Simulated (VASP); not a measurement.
# YSi2Ir2 (I4/mmm) in VASP: single point with r2SCAN

Aim: the single point of YSi2Ir2 with r2SCAN.

Everything below comes from runs of VASP 6.6.1. Logs are shortened: lines on timing, memory, paths and dates and some standing lists are left out, and cuts for length are marked.

## (1) The cell of the first run

It takes space group I4/mmm (No. 139, tetragonal). Conventional cell: a = 4.038 Å, b = 4.038 Å, c = 9.875 Å, α = 90.00°, β = 90.00°, γ = 90.00°. Y (site symmetry 4/mmm) has 10 Si at 3.11 to 3.70 Å and 8 Ir at 3.19 Å and 4 Y at 4.04 Å within 4.1 Å. Ir (site symmetry -4m2) has 4 Si at 2.37 Å and 4 Ir at 2.85 Å and 4 Y at 3.19 Å within 3.2 Å. Within 3.2 Å of Si (site symmetry 4mm) lie 4 Ir at 2.37 Å and 1 Si at 2.47 Å and 4 Y at 3.11 Å.

## (2) Single point, r2SCAN

POSCAR reads:

```
YSi2Ir2
1.0
   -2.0187846100      2.0187846100      4.9372991400
    4.0375692100     -4.0375692100      9.8745982800
    2.0187846100      2.0187846100     -4.9372991400
Y Ir Si
2 4 4
Direct
    0.0000000000      0.0000000000      0.0000000000
    0.0000000000      0.5000000000      0.0000000000
    0.7500000000      0.1250000000      0.5000000000
    0.7500000000      0.6250000000      0.5000000000
    0.2500000000      0.3750000000      0.5000000000
    0.2500000000      0.8750000000      0.5000000000
    0.3750000000      0.1875000000      0.0000000000
    0.3750000000      0.6875000000      0.0000000000
    0.6250000000      0.3125000000      0.0000000000
    0.6250000000      0.8125000000      0.0000000000
```

INCAR.step1 reads:

```
PREC     = Accurate       # precision mode
ENCUT    = 520            # plane-wave cutoff, eV
ISMEAR   = -5             # smearing method
SIGMA    = 0.0472         # smearing width, eV
LREAL    = False          # projectors in reciprocal space
LASPH    = True           # aspherical terms in the spheres
NELM     = 100            # most SCF steps
LMAXMIX  = 4              # l up to which the mixer works
NBANDS   = 48             # bands
GGA      = PE             # functional
ALGO     = Normal         # electronic algorithm
EDIFF    = 1E-4           # SCF threshold, eV
LWAVE    = True           # write WAVECAR
LCHARG   = False          # write CHGCAR
```

INCAR.step2 reads:

```
PREC     = Accurate       # precision mode
ENCUT    = 520            # plane-wave cutoff, eV
EDIFF    = 1E-6           # SCF threshold, eV
ISMEAR   = -1             # smearing method
SIGMA    = 0.0472         # smearing width, eV
LREAL    = False          # projectors in reciprocal space
LASPH    = True           # aspherical terms in the spheres
NELM     = 100            # most SCF steps
ALGO     = Normal         # electronic algorithm
ISIF     = 2              # what is computed and relaxed
LWAVE    = False          # write WAVECAR
LCHARG   = False          # write CHGCAR
LMAXMIX  = 4              # l up to which the mixer works
METAGGA  = R2SCAN         # meta-GGA
LMIXTAU  = True         
LORBIT   = 11             # projections on sites
NBANDS   = 48             # bands
ISTART   = 1
```

KPOINTS reads:

```
regular mesh
0
Gamma
  6 3 6
```

Potentials or basis: VASP PAW PBE potentials, release 64 (Y_sv, Ir, Si).

The run is started by

```
$ cat potpaw_PBE.64/Y_sv/POTCAR potpaw_PBE.64/Ir/POTCAR potpaw_PBE.64/Si/POTCAR > POTCAR
$ cp INCAR.step1 INCAR
$ mpirun -np 1 vasp_std > vasp.out
$ cp INCAR.step2 INCAR
$ mpirun -np 1 vasp_std > vasp.out
```

OUTCAR:

```text
PREC = Accurate
   ENCUT = 520
   EDIFF = 1E-6
   ISMEAR = -1
   LREAL = False
   LASPH = True
   NELM = 100
   ISIF = 2
   METAGGA = R2SCAN
   LORBIT = 11
   ISTART = 1

 ion  position               nearest neighbor table
   1  0.000  0.000  0.000-   8 3.11   9 3.11  10 3.11   7 3.11   7 3.11  10 3.11   9 3.11   8 3.11
                             4 3.19   5 3.19   6 3.19   6 3.19   3 3.19   3 3.19   6 3.19   3 3.19
   2  0.000  0.500  0.000-   7 3.11  10 3.11   9 3.11   8 3.11   8 3.11   9 3.11  10 3.11   7 3.11
                             3 3.19   6 3.19   5 3.19   4 3.19   5 3.19   4 3.19   5 3.19   4 3.19
   3  0.750  0.125  0.500-  10 2.37   9 2.37   7 2.37   7 2.37   6 2.85   5 2.85   5 2.85   6 2.85
                             2 3.19   1 3.19   1 3.19   1 3.19
   4  0.750  0.625  0.500-   9 2.37  10 2.37   8 2.37   8 2.37   5 2.85   6 2.85   6 2.85   5 2.85
                             1 3.19   2 3.19   2 3.19   2 3.19
   5  0.250  0.375  0.500-   8 2.37   7 2.37   9 2.37   9 2.37   4 2.85   3 2.85   3 2.85   4 2.85
                             1 3.19   2 3.19   2 3.19   2 3.19
   6  0.250  0.875  0.500-   7 2.37   8 2.37  10 2.37  10 2.37   3 2.85   4 2.85   4 2.85   3 2.85
                             2 3.19   1 3.19   1 3.19   1 3.19
   7  0.375  0.188  0.000-   6 2.37   5 2.37   3 2.37   3 2.37   9 2.47   2 3.11   1 3.11   2 3.11
                             1 3.11   1 3.70
   8  0.375  0.688  0.000-   5 2.37   6 2.37   4 2.37   4 2.37  10 2.47   1 3.11   2 3.11   1 3.11
                             2 3.11   2 3.70
   9  0.625  0.312  0.000-   4 2.37   3 2.37   5 2.37   5 2.37   7 2.47   1 3.11   2 3.11   2 3.11
                             1 3.11   2 3.70
  10  0.625  0.812  0.000-   3 2.37   4 2.37   6 2.37   6 2.37   8 2.47   2 3.11   1 3.11   1 3.11
                             2 3.11   1 3.70

  LATTYP: Found a base centered monoclinic cell.
 ALAT       =    10.6681608723
 B/A-ratio  =     0.3784690978
 C/A-ratio  =     0.7569381946
 COS(beta)  =    -0.3784690978

  Lattice vectors:

 A1 = (  -2.0187846100,   2.0187846100,   4.9372991400)
 A2 = (  -2.0187846100,  -2.0187846100,   4.9372991400)
 A3 = (   8.0751384300,   0.0000000100,   0.0000000000)

Analysis of symmetry for initial positions (statically):
=====================================================================
 Subroutine PRICEL returns following result:

  LATTYP: Found a body centered tetragonal cell.
 ALAT       =     4.0375692150
 C/A-ratio  =     2.4456790099

  Lattice vectors:

 A1 = (  -2.0187846100,   2.0187846100,   4.9372991400)
 A2 = (   2.0187846050,  -2.0187846050,   4.9372991400)
 A3 = (   2.0187846100,   2.0187846100,  -4.9372991400)

   2 primitive cells build up your supercell.

 Routine SETGRP: Setting up the symmetry group for a
 base centered monoclinic supercell.

 Subroutine GETGRP returns: Found  4 space group operations
 (whereof  4 operations were pure point group operations)
 out of a pool of  4 trial point group operations.

The static configuration has the point symmetry C_2h.

Analysis of symmetry for dynamics (positions and initial velocities):
=====================================================================
 Subroutine PRICEL returns following result:

  LATTYP: Found a body centered tetragonal cell.
 ALAT       =     4.0375692150
 C/A-ratio  =     2.4456790099

  Lattice vectors:

 A1 = (  -2.0187846100,   2.0187846100,   4.9372991400)
 A2 = (   2.0187846050,  -2.0187846050,   4.9372991400)
 A3 = (   2.0187846100,   2.0187846100,  -4.9372991400)

   2 primitive cells build up your supercell.

 Routine SETGRP: Setting up the symmetry group for a
 base centered monoclinic supercell.

 Subroutine GETGRP returns: Found  4 space group operations
 (whereof  4 operations were pure point group operations)
 out of a pool of  4 trial point group operations.

The dynamic configuration has the point symmetry C_2h.

 Subroutine INISYM returns: Found  4 space group operations
 (whereof  4 operations are pure point group operations),
 and found     2 'primitive' translations

----------------------------------------------------------------------------------------

                                     Primitive cell

  volume of cell :      80.4877

  direct lattice vectors                    reciprocal lattice vectors
[... 66 lines left out ...]

 Following reciprocal coordinates:
            Coordinates               Weight
  0.000000  0.000000  0.000000      1.000000
  0.166667  0.000000 -0.000000      4.000000
  0.333333  0.000000  0.000000      4.000000
  0.500000  0.000000  0.000000      2.000000
  0.000000  0.333333 -0.000000      2.000000
  0.166667  0.333333 -0.000000      4.000000
[... 16 lines left out ...]
 -0.333333 -0.333333  0.166667      4.000000
 -0.166667 -0.333333  0.166667      2.000000
 [... further k-points ...]
   k-points           NKPTS =     34   k-points in BZ     NKDIM =     34   number of bands    NBANDS=     48
   number of dos      NEDOS =    301   number of ions     NIONS =     10
   total plane-waves  NPLWV = 158760
   dimension x,y,z NGX =    42 NGY =   90 NGZ =   42
   dimension x,y,z NGXF=    84 NGYF=  180 NGZF=   84
   ions per type =               2   4   4
   NGX,Y,Z   is equivalent  to a cutoff of  12.24, 13.12, 12.24 a.u.
   NGXF,Y,Z  is equivalent  to a cutoff of  24.49, 26.23, 24.49 a.u.
 SYSTEM =  unknown system
   PREC   = accura    normal or accurate (medium, high low for compatibility)
   ISTART =      1    job   : 0-new  1-cont  2-samecut
   ICHARG =      0    charge: 1-file 2-atom 10-const
   ISPIN  =      1    spin polarized calculation?
   LNONCOLLINEAR =      F non collinear calculations
   LSORBIT =      F    spin-orbit coupling
   LASPH  =      T    aspherical Exc in radial PAW
   ENCUT  =  520.0 eV  38.22 Ry    6.18 a.u.  10.60 21.21 10.60*2*pi/ulx,y,z
   NELM   =    100;   NELMIN=  2; NELMDL=  0     # of ELM steps
   EDIFF  = 0.1E-05   stopping-criterion for ELM
   LREAL  =      F    real-space projection
   EDIFFG = 0.1E-04   stopping-criterion for IOM
   NSW    =      0    number of steps for IOM
   IBRION =     -1    ionic relax: 0-MD 1-quasi-New 2-CG
   NFREE  =      0    steps in history (QN), initial steepest desc. (CG)
   ISIF   =      2    stress and relaxation
   ISYM   =      2    0-nonsym 1-usesym 2-fastsym
   POTIM  = 0.5000    time-step for ionic-motion
   TEBEG  =    0.0;   TEEND  =   0.0 temperature during run
   PSTRESS=    0.0 pullay stress
   NELECT =      74.0000    total number of electrons
   NUPDOWN=      -1.0000    fix difference up-down
   EMIN   =  10.00;   EMAX   =-10.00  energy-range for DOS
   EFERMI =   0.00;   METHOD = LEGACY
   ISMEAR =    -1;   SIGMA  =   0.05  broadening in eV -4-tet -1-fermi 0-gaus
   EFERMI_NEDOS =   21; number of points for ismear=-14 and -15
   IALGO  =     38    algorithm
   IMIX   =      4    mixing-type and parameters
     AMIX     =   0.40;   BMIX     =  1.00
     AMIX_MAG =   1.60;   BMIX_MAG =  1.00
  volume/ion in A,a.u.               =      16.10       108.63
  Fermi-wavevector in a.u.,A,eV,Ry     =   1.263472  2.387616 21.719815  1.596361
  Thomas-Fermi vector in A             =   2.396827
   LORBIT       =     11    0 simple, 1 ext, 2 COOP (PROOUT), +10 PAW based schemes
   METAGGA = R2SCAN    functional components
   LHFCALC =     F    Hartree Fock is set to
   AEXX    =    0.0000 exact exchange contribution
   IVDW    =     0    specifies the selected vdW correction
   LEPSILON=     F    determine dielectric tensor
   LRPA    =     F    only Hartree local field effects (RPA)
 non-spin polarized calculation
  energy-cutoff  :      520.00
  volume of cell :      160.98
 maximum number of plane-waves:      4368
   NGX = 21   NGY = 43   NGZ = 21

 number of electron      74.0000000 magnetization

 Free energy of the ion-electron system (eV)
  ---------------------------------------------------
  ext. energy  EPLUGINS =         0.00000000
  ---------------------------------------------------
  free energy    TOTEN  =      -296.94947001 eV

  energy without entropy =     -296.92918273  energy(sigma->0) =     -296.93932637

 E-fermi :   8.6939     XC(G=0): -12.8565

 val. band max:        8.6644614152   @ k =   0.0000   0.0000   0.0000
 cond. band min:       8.7225944241   @ k =  -0.1667  -0.3333   0.1667
 fundamental gap:      0.0581330089
 Fermi energy:         8.6939308190

 k-point     1 :       0.0000    0.0000    0.0000
  band No.  band energies     occupation
      1     -35.5320      2.00000
      2     -35.5260      2.00000
      3     -15.0091      2.00000
      4     -14.9108      2.00000
      5     -14.9059      2.00000
      6     -14.8777      2.00000
[... 1213 lines left out ...]
     47      12.7841      0.00000
     48      13.1731      0.00000

 [... further k-points ...]

------------------------ aborting loop because EDIFF is reached ----------------------------------------

  FORCE on cell =-STRESS in cart. coord.  units (eV):
  Direction    XX          YY          ZZ          XY          YZ          ZX
  --------------------------------------------------------------------------------------
  -------------------------------------------------------------------------------------
  Total        6.0027196      6.0027043      5.0121929      0.0000000      0.0000000      0.0000275
  in kB       59.7446801     59.7445281     49.8860322      0.0000001      0.0000000      0.0002732
  external PRESSURE =      56.4584135 kB  Pullay stress =       0.0000000 kB

 VOLUME and BASIS-vectors are now :
 -----------------------------------------------------------------------------
  energy-cutoff  :      520.00
  volume of cell :      160.98
      direct lattice vectors                 reciprocal lattice vectors
    -2.018784610  2.018784610  4.937299140    -0.000000000  0.247673772  0.101269942
     4.037569210 -4.037569210  9.874598280     0.123836886  0.000000000  0.050634971
     2.018784610  2.018784610 -4.937299140     0.247673772  0.247673772  0.000000000

 POSITION                                       TOTAL-FORCE (eV/Angst)
 -----------------------------------------------------------------------------------
      0.00000      0.00000      0.00000         0.000000      0.000000     -0.000000
      2.01878     -2.01878      4.93730         0.000000      0.000000     -0.000000
     -0.00000      2.01878      2.46865         0.000011      0.000000      0.000004
      2.01878      0.00000      7.40595         0.000011      0.000000      0.000004
      2.01878      0.00000      2.46865        -0.000011     -0.000000     -0.000004
      4.03757     -2.01878      7.40595        -0.000011     -0.000000     -0.000004
     -0.00000      0.00000      3.70297         0.000010      0.000000      0.933141
      2.01878     -2.01878      8.64027         0.000010      0.000000      0.933141
     -0.00000      0.00000      6.17162        -0.000010     -0.000000     -0.933141
      2.01878     -2.01878     11.10892        -0.000010     -0.000000     -0.933141
 -----------------------------------------------------------------------------------
    total drift:                               -0.000000     -0.000000     -0.000000

  FREE ENERGIE OF THE ION-ELECTRON SYSTEM (eV)
  ---------------------------------------------------
  free  energy   TOTEN  =      -296.9494700078 eV

  energy  without entropy=     -296.9291827347  energy(sigma->0) =     -296.93932637

 total charge

# of ion       s       p       d       f       tot
--------------------------------------------------
    1        2.156   6.375   0.959   0.049   9.540
    2        2.156   6.375   0.959   0.049   9.540
    3        0.693   0.784   7.245   0.000   8.722
    4        0.693   0.784   7.245   0.000   8.722
    5        0.693   0.784   7.245   0.000   8.722
    6        0.693   0.784   7.245   0.000   8.722
    7        0.727   0.954   0.000   0.000   1.682
    8        0.727   0.954   0.000   0.000   1.682
    9        0.727   0.954   0.000   0.000   1.682
   10        0.727   0.954   0.000   0.000   1.682
--------------------------------------------------
tot          9.993  19.705  30.899   0.097  60.695
```

Wall time 15 min (1 thread of Intel Xeon 6975P-C (Granite Rapids), shared host); peak memory 0.58 GiB.

Results:

```
Free energy                                           : -296.9495 eV
Pressure                                              : 5.6 GPa
Largest force                                         : 0.933 eV/Å
Band gap on the k mesh                                : zero (bands 37 and 38 overlap by 1.73 eV)
Valence electrons inside the program's atomic spheres : Y 9.54; Ir 8.72; Si 1.68
```

Forces on the atoms (eV/Å):
```
Y    0.000  0.000  0.000
Y    0.000  0.000  0.000
Ir   0.000  0.000  0.000
Ir   0.000  0.000  0.000
Ir   0.000  0.000  0.000
Ir   0.000  0.000  0.000
Si   0.000  0.000  0.933
Si   0.000  0.000  0.933
Si   0.000  0.000 -0.933
Si   0.000  0.000 -0.933
```

Stress tensor (GPa, compression positive):
```
5.97 0.00 0.00
0.00 5.97 0.00
0.00 0.00 4.99
```

Levels at points of the mesh, in eV from the Fermi level:
| k point | band 35 | band 36 | band 37 | band 38 | band 39 | band 40 |
| --- | --- | --- | --- | --- | --- | --- |
| (0.00, 0.00, 0.00) | -1.39 | -1.39 | -0.70 | -0.03 | 0.63 | 1.91 |
| (0.50, 0.00, 0.00) | -2.09 | -1.84 | -1.66 | -0.03 | 0.97 | 1.18 |
| (0.50, 0.00, 0.50) | -0.77 | -0.27 | -0.03 | 0.63 | 1.86 | 1.91 |

Caveat: the cell stands under pressure; the PAW data sets were made with another functional, which shifts forces and pressure a little; spin-orbit coupling is left out, which moves the levels of the heavy elements.

The gap in the log of VASP goes by the Fermi energy; the results here count the filled bands.